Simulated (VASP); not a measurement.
# ZrSeS in VASP: work function with PBE

Aim: the work function of ZrSeS with PBE.

Everything below comes from runs of VASP 6.6.1. Logs are shortened: lines on timing, memory, paths and dates and some standing lists are left out, and cuts for length are marked.

### Step 1. The cell of the first run

The cell holds a slab with vacuum, 6 atoms: a = 3.750 Å, b = 3.750 Å, c = 24.232 Å, α = 90.00°, β = 90.00°, γ = 120.00°.

### Step 2. Work function, PBE (the (0 0 1) slab of ZrSeS, cut from the database cell, not relaxed)

The input, INCAR:

```
SYSTEM = ZrSeS
PREC = Accurate
ENCUT = 520
EDIFF = 1E-6
ISMEAR = 0
SIGMA = 0.05
LREAL = .FALSE.
LASPH = .TRUE.
NELM = 100
ALGO = Normal
ISIF = 2
LWAVE = .FALSE.
LCHARG = .TRUE.
LDIPOL = .TRUE.
IDIPOL = 3
DIPOL = 0.5 0.5 0.502
GGA = PE
LELF = .TRUE.
LVHAR = .TRUE.
LVACPOTAV = .TRUE.
```

The input, KPOINTS:

```
Automatic mesh
0
G
  8 8 1
  0 0 0
```

The input, POSCAR:

```
ZrSeS
1.0
    3.7500238339      0.0000000000      0.0000000000
   -1.8750119170      3.2476159049      0.0000000000
    0.0000000000      0.0000000000     24.2321087880
Se Zr S
2 2 2
Direct
    0.3333333300      0.6666666600      0.3095066990
    0.3333333300      0.6666666600      0.5668025434
    0.6666666700      0.3333333400      0.3761800593
    0.6666666700      0.3333333400      0.6334759038
    0.0000000000      0.0000000000      0.4331974566
    0.0000000000      0.0000000000      0.6904933010
```

Potentials or basis: VASP PAW PBE potentials, release 64 (Se, Zr_sv, S).

The run is started by

```
$ cat potpaw_PBE.64/Se/POTCAR potpaw_PBE.64/Zr_sv/POTCAR potpaw_PBE.64/S/POTCAR > POTCAR
$ mpirun -np 1 vasp_std > vasp.out
```

OUTCAR:

```text
SYSTEM = ZrSeS
   PREC = Accurate
   ENCUT = 520
   EDIFF = 1E-6
   ISMEAR = 0
   LREAL = .FALSE.
   LASPH = .TRUE.
   NELM = 100
   ISIF = 2
   GGA = PE

 ion  position               nearest neighbor table
   1  0.333  0.667  0.310-   3 2.70   3 2.70   3 2.70
   2  0.333  0.667  0.567-   4 2.70   4 2.70   4 2.70
   3  0.667  0.333  0.376-   5 2.57   5 2.57   5 2.57   1 2.70   1 2.70   1 2.70
   4  0.667  0.333  0.633-   6 2.57   6 2.57   6 2.57   2 2.70   2 2.70   2 2.70
   5  0.000  0.000  0.433-   3 2.57   3 2.57   3 2.57
   6  0.000  0.000  0.690-   4 2.57   4 2.57   4 2.57

  LATTYP: Found a hexagonal cell.
 ALAT       =     3.7500238339
 C/A-ratio  =     6.4618546071

  Lattice vectors:

 A1 = (   3.7500238339,   0.0000000000,   0.0000000000)
 A2 = (  -1.8750119170,   3.2476159049,   0.0000000000)
 A3 = (   0.0000000000,   0.0000000000,  24.2321087880)

Analysis of symmetry for initial positions (statically):
=====================================================================
 Subroutine PRICEL returns:
 Original cell was already a primitive cell.

 Routine SETGRP: Setting up the symmetry group for a
 hexagonal supercell.

 Subroutine GETGRP returns: Found  6 space group operations
 (whereof  6 operations were pure point group operations)
 out of a pool of 24 trial point group operations.

The static configuration has the point symmetry C_3v.

Analysis of symmetry for dynamics (positions and initial velocities):
=====================================================================
 Subroutine PRICEL returns:
 Original cell was already a primitive cell.

 Routine SETGRP: Setting up the symmetry group for a
 hexagonal supercell.

 Subroutine GETGRP returns: Found  6 space group operations
 (whereof  6 operations were pure point group operations)
 out of a pool of 24 trial point group operations.

The dynamic configuration has the point symmetry C_3v.

 Subroutine INISYM returns: Found  6 space group operations
 (whereof  6 operations are pure point group operations),
 and found     1 'primitive' translations

----------------------------------------------------------------------------------------

                                     Primitive cell

  volume of cell :     295.1141

  direct lattice vectors                    reciprocal lattice vectors
     3.750023834  0.000000000  0.000000000     0.266664972  0.153959093  0.000000000
    -1.875011917  3.247615905  0.000000000     0.000000000  0.307918187  0.000000000
     0.000000000  0.000000000 24.232108788     0.000000000  0.000000000  0.041267560

  length of vectors
     3.750023834  3.750023834 24.232108788     0.307918187  0.307918187  0.041267560

  position of ions in fractional coordinates (direct lattice)
     0.333333330  0.666666660  0.309506699
     0.333333330  0.666666660  0.566802543
     0.666666670  0.333333340  0.376180059
     0.666666670  0.333333340  0.633475904
     0.000000000  0.000000000  0.433197457
     0.000000000  0.000000000  0.690493301

  ion indices of the primitive-cell ions
   primitive index   ion index
                 1           1
                 2           2
                 3           3
                 4           4
                 5           5
                 6           6

----------------------------------------------------------------------------------------

 KPOINTS: Automatic mesh

Automatic generation of k-mesh.
 Grid dimensions read from file:
 generate k-points for:    8    8    1

 Generating k-lattice:

  Cartesian coordinates                     Fractional coordinates (reciprocal lattice)
     0.033333121  0.019244887  0.000000000     0.125000000  0.000000000  0.000000000
     0.000000000  0.038489773  0.000000000     0.000000000  0.125000000  0.000000000
     0.000000000  0.000000000  0.041267560     0.000000000  0.000000000  1.000000000

  Length of vectors
     0.038489773  0.038489773  0.041267560

  Shift w.r.t. Gamma in fractional coordinates (k-lattice)
     0.000000000  0.000000000  0.000000000

 Subroutine IBZKPT returns following result:
 ===========================================

 Found     10 irreducible k-points:

 Following reciprocal coordinates:
            Coordinates               Weight
  0.000000  0.000000  0.000000      1.000000
  0.125000 -0.000000  0.000000      6.000000
  0.250000 -0.000000  0.000000      6.000000
  0.375000  0.000000  0.000000      6.000000
  0.500000 -0.000000  0.000000      3.000000
  0.125000  0.125000  0.000000      6.000000
  0.250000  0.125000  0.000000     12.000000
  0.375000  0.125000  0.000000     12.000000
  0.250000  0.250000  0.000000      6.000000
  0.375000  0.250000  0.000000      6.000000
   k-points           NKPTS =     10   k-points in BZ     NKDIM =     10   number of bands    NBANDS=     28
   number of dos      NEDOS =    301   number of ions     NIONS =      6
   total plane-waves  NPLWV = 141120
   dimension x,y,z NGX =    28 NGY =   28 NGZ =  180
   dimension x,y,z NGXF=    56 NGYF=   56 NGZF=  360
   ions per type =               2   2   2
   NGX,Y,Z   is equivalent  to a cutoff of  12.41, 12.41, 12.35 a.u.
   NGXF,Y,Z  is equivalent  to a cutoff of  24.83, 24.83, 24.70 a.u.
 SYSTEM =  ZrSeS
   PREC   = accura    normal or accurate (medium, high low for compatibility)
   ISTART =      0    job   : 0-new  1-cont  2-samecut
   ICHARG =      2    charge: 1-file 2-atom 10-const
   ISPIN  =      1    spin polarized calculation?
   LNONCOLLINEAR =      F non collinear calculations
   LSORBIT =      F    spin-orbit coupling
   LASPH  =      T    aspherical Exc in radial PAW
   ENCUT  =  520.0 eV  38.22 Ry    6.18 a.u.   6.97  6.97 45.06*2*pi/ulx,y,z
   NELM   =    100;   NELMIN=  2; NELMDL= -5     # of ELM steps
   EDIFF  = 0.1E-05   stopping-criterion for ELM
   LREAL  =      F    real-space projection
   EDIFFG = 0.1E-04   stopping-criterion for IOM
   NSW    =      0    number of steps for IOM
   IBRION =     -1    ionic relax: 0-MD 1-quasi-New 2-CG
   NFREE  =      0    steps in history (QN), initial steepest desc. (CG)
   ISIF   =      2    stress and relaxation
   ISYM   =      2    0-nonsym 1-usesym 2-fastsym
   POTIM  = 0.5000    time-step for ionic-motion
   TEBEG  =    0.0;   TEEND  =   0.0 temperature during run
   PSTRESS=    0.0 pullay stress
   NELECT =      48.0000    total number of electrons
   NUPDOWN=      -1.0000    fix difference up-down
   EMIN   =  10.00;   EMAX   =-10.00  energy-range for DOS
   EFERMI =   0.00;   METHOD = LEGACY
   ISMEAR =     0;   SIGMA  =   0.05  broadening in eV -4-tet -1-fermi 0-gaus
   EFERMI_NEDOS =   21; number of points for ismear=-14 and -15
   IALGO  =     38    algorithm
   IMIX   =      4    mixing-type and parameters
     AMIX     =   0.40;   BMIX     =  1.00
     AMIX_MAG =   1.60;   BMIX_MAG =  1.00
  volume/ion in A,a.u.               =      49.19       331.92
  Fermi-wavevector in a.u.,A,eV,Ry     =   0.893632  1.688719 10.865310  0.798578
  Thomas-Fermi vector in A             =   2.015734
   LORBIT       =      0    0 simple, 1 ext, 2 COOP (PROOUT), +10 PAW based schemes
   GGA     = PE    functional components
   LHFCALC =     F    Hartree Fock is set to
   AEXX    =    0.0000 exact exchange contribution
   IVDW    =     0    specifies the selected vdW correction
   LEPSILON=     F    determine dielectric tensor
   LRPA    =     F    only Hartree local field effects (RPA)
 non-spin polarized calculation
 Gauss-broadening in eV      SIGMA  =   0.05
  energy-cutoff  :      520.00
  volume of cell :      295.11
 maximum number of plane-waves:      7977
 NGX is ok and might be reduce to    28
   NGX = 13   NGY = 13   NGZ = 91

 number of electron      48.0000002 magnetization

 dipolmoment           0.000000      0.000000     -0.003255 electrons x Angstroem

 Free energy of the ion-electron system (eV)
  ---------------------------------------------------
  ext. energy  EPLUGINS =         0.00000000
  ---------------------------------------------------
  free energy    TOTEN  =       -41.02611077 eV

  energy without entropy =      -41.02611077  energy(sigma->0) =      -41.02611077

 E-fermi :  -0.4964     XC(G=0):  -5.1324

 val. band max:       -0.7983159891   @ k =   0.0000   0.0000   0.0000
 cond. band min:      -0.0570017744   @ k =   0.5000  -0.0000   0.0000
 fundamental gap:      0.7413142148
 Fermi energy:        -0.4963695863

 k-point     1 :       0.0000    0.0000    0.0000
  band No.  band energies     occupation
      1     -50.1030      2.00000
      2     -50.0764      2.00000
      3     -28.1502      2.00000
      4     -28.1237      2.00000
      5     -28.0258      2.00000
      6     -28.0258      2.00000
[... 20 lines left out ...]
     27       0.4838      0.00000
     28       0.4838      0.00000

 k-point     2 :       0.1250   -0.0000    0.0000
  band No.  band energies     occupation
      1     -50.1009      2.00000
      2     -50.0744      2.00000
      3     -28.1434      2.00000
      4     -28.1169      2.00000
      5     -28.0567      2.00000
      6     -28.0324      2.00000
[... 20 lines left out ...]
     27       0.9569      0.00000
     28       0.9817      0.00000

 k-point     3 :       0.2500   -0.0000    0.0000
  band No.  band energies     occupation
      1     -50.0960      2.00000
      2     -50.0694      2.00000
      3     -28.1342      2.00000
      4     -28.1234      2.00000
      5     -28.1081      2.00000
      6     -28.0970      2.00000
[... 182 lines left out ...]
      3     -28.1931      2.00000
      4     -28.1672      2.00000
      5     -28.1139      2.00000
      6     -28.1014      2.00000
[... 20 lines left out ...]
     27       1.4692      0.00000
     28       1.6588      0.00000

 k-point    10 :       0.3750    0.2500    0.0000
  band No.  band energies     occupation
      1     -50.0875      2.00000
      2     -50.0609      2.00000
      3     -28.1943      2.00000
      4     -28.1685      2.00000
      5     -28.1367      2.00000
      6     -28.1108      2.00000
[... 20 lines left out ...]
     27       1.7438      0.00000
     28       1.8022      0.00000

------------------------ aborting loop because EDIFF is reached ----------------------------------------

  FORCE on cell =-STRESS in cart. coord.  units (eV):
  Direction    XX          YY          ZZ          XY          YZ          ZX
  --------------------------------------------------------------------------------------
  -------------------------------------------------------------------------------------
  Total        0.1423495      0.1423495      0.9793735     -0.0000000      0.0000000      0.0000000
  in kB        0.7728172      0.7728172      5.3170291     -0.0000000      0.0000000      0.0000000
  external PRESSURE =       2.2875545 kB  Pullay stress =       0.0000000 kB

 VOLUME and BASIS-vectors are now :
 -----------------------------------------------------------------------------
  energy-cutoff  :      520.00
  volume of cell :      295.11
      direct lattice vectors                 reciprocal lattice vectors
     3.750023834  0.000000000  0.000000000     0.266664972  0.153959093  0.000000000
    -1.875011917  3.247615905  0.000000000     0.000000000  0.307918187  0.000000000
     0.000000000  0.000000000 24.232108788     0.000000000  0.000000000  0.041267560

 POSITION                                       TOTAL-FORCE (eV/Angst)
 -----------------------------------------------------------------------------------
     -0.00000      2.16508      7.50000        -0.000000      0.000000     -0.189777
     -0.00000      2.16508     13.73482        -0.000000      0.000000     -0.141368
      1.87501      1.08254      9.11564         0.000000     -0.000000      0.104660
      1.87501      1.08254     15.35046        -0.000000     -0.000000      0.138402
      0.00000      0.00000     10.49729        -0.000000      0.000000      0.027950
      0.00000      0.00000     16.73211        -0.000000      0.000000      0.060133
 -----------------------------------------------------------------------------------
    total drift:                               -0.000000     -0.000060     -0.000072

  FREE ENERGIE OF THE ION-ELECTRON SYSTEM (eV)
  ---------------------------------------------------
  free  energy   TOTEN  =       -41.0261107659 eV

  energy  without entropy=      -41.0261107659  energy(sigma->0) =      -41.02611077

 vacuum level on the upper side and lower side of the slab         5.072         5.120
```

It took 2.5 min on 1 thread of AMD EPYC 7R13 (Zen 3), shared host; peak memory 0.38 GiB.

Results:

- Free energy: -41.0261 eV
- Largest force: 0.190 eV/Å
- Band gap on the k mesh: 0.74 eV, indirect (least direct gap 1.26 eV)
- Ionisation potential of the upper face: 5.87 eV

Forces on the atoms (eV/Å):
```
Se   0.000  0.000 -0.190
Se   0.000  0.000 -0.141
Zr   0.000  0.000  0.105
Zr   0.000  0.000  0.138
S    0.000  0.000  0.028
S    0.000  0.000  0.060
```

Levels at points of the mesh, in eV from the valence-band top:
| k point | band 20 | band 21 | band 22 | band 23 | band 24 | band 25 | band 26 | band 27 | band 28 |
| --- | --- | --- | --- | --- | --- | --- | --- | --- | --- |
| (0.00, 0.00, 0.00) | -0.64 | -0.06 | -0.06 | 0.00 | 0.00 | 1.26 | 1.26 | 1.28 | 1.28 |
| (0.50, 0.00, 0.00) | -2.43 | -1.60 | -1.20 | -1.09 | -1.00 | 0.74 | 0.83 | 2.81 | 2.83 |
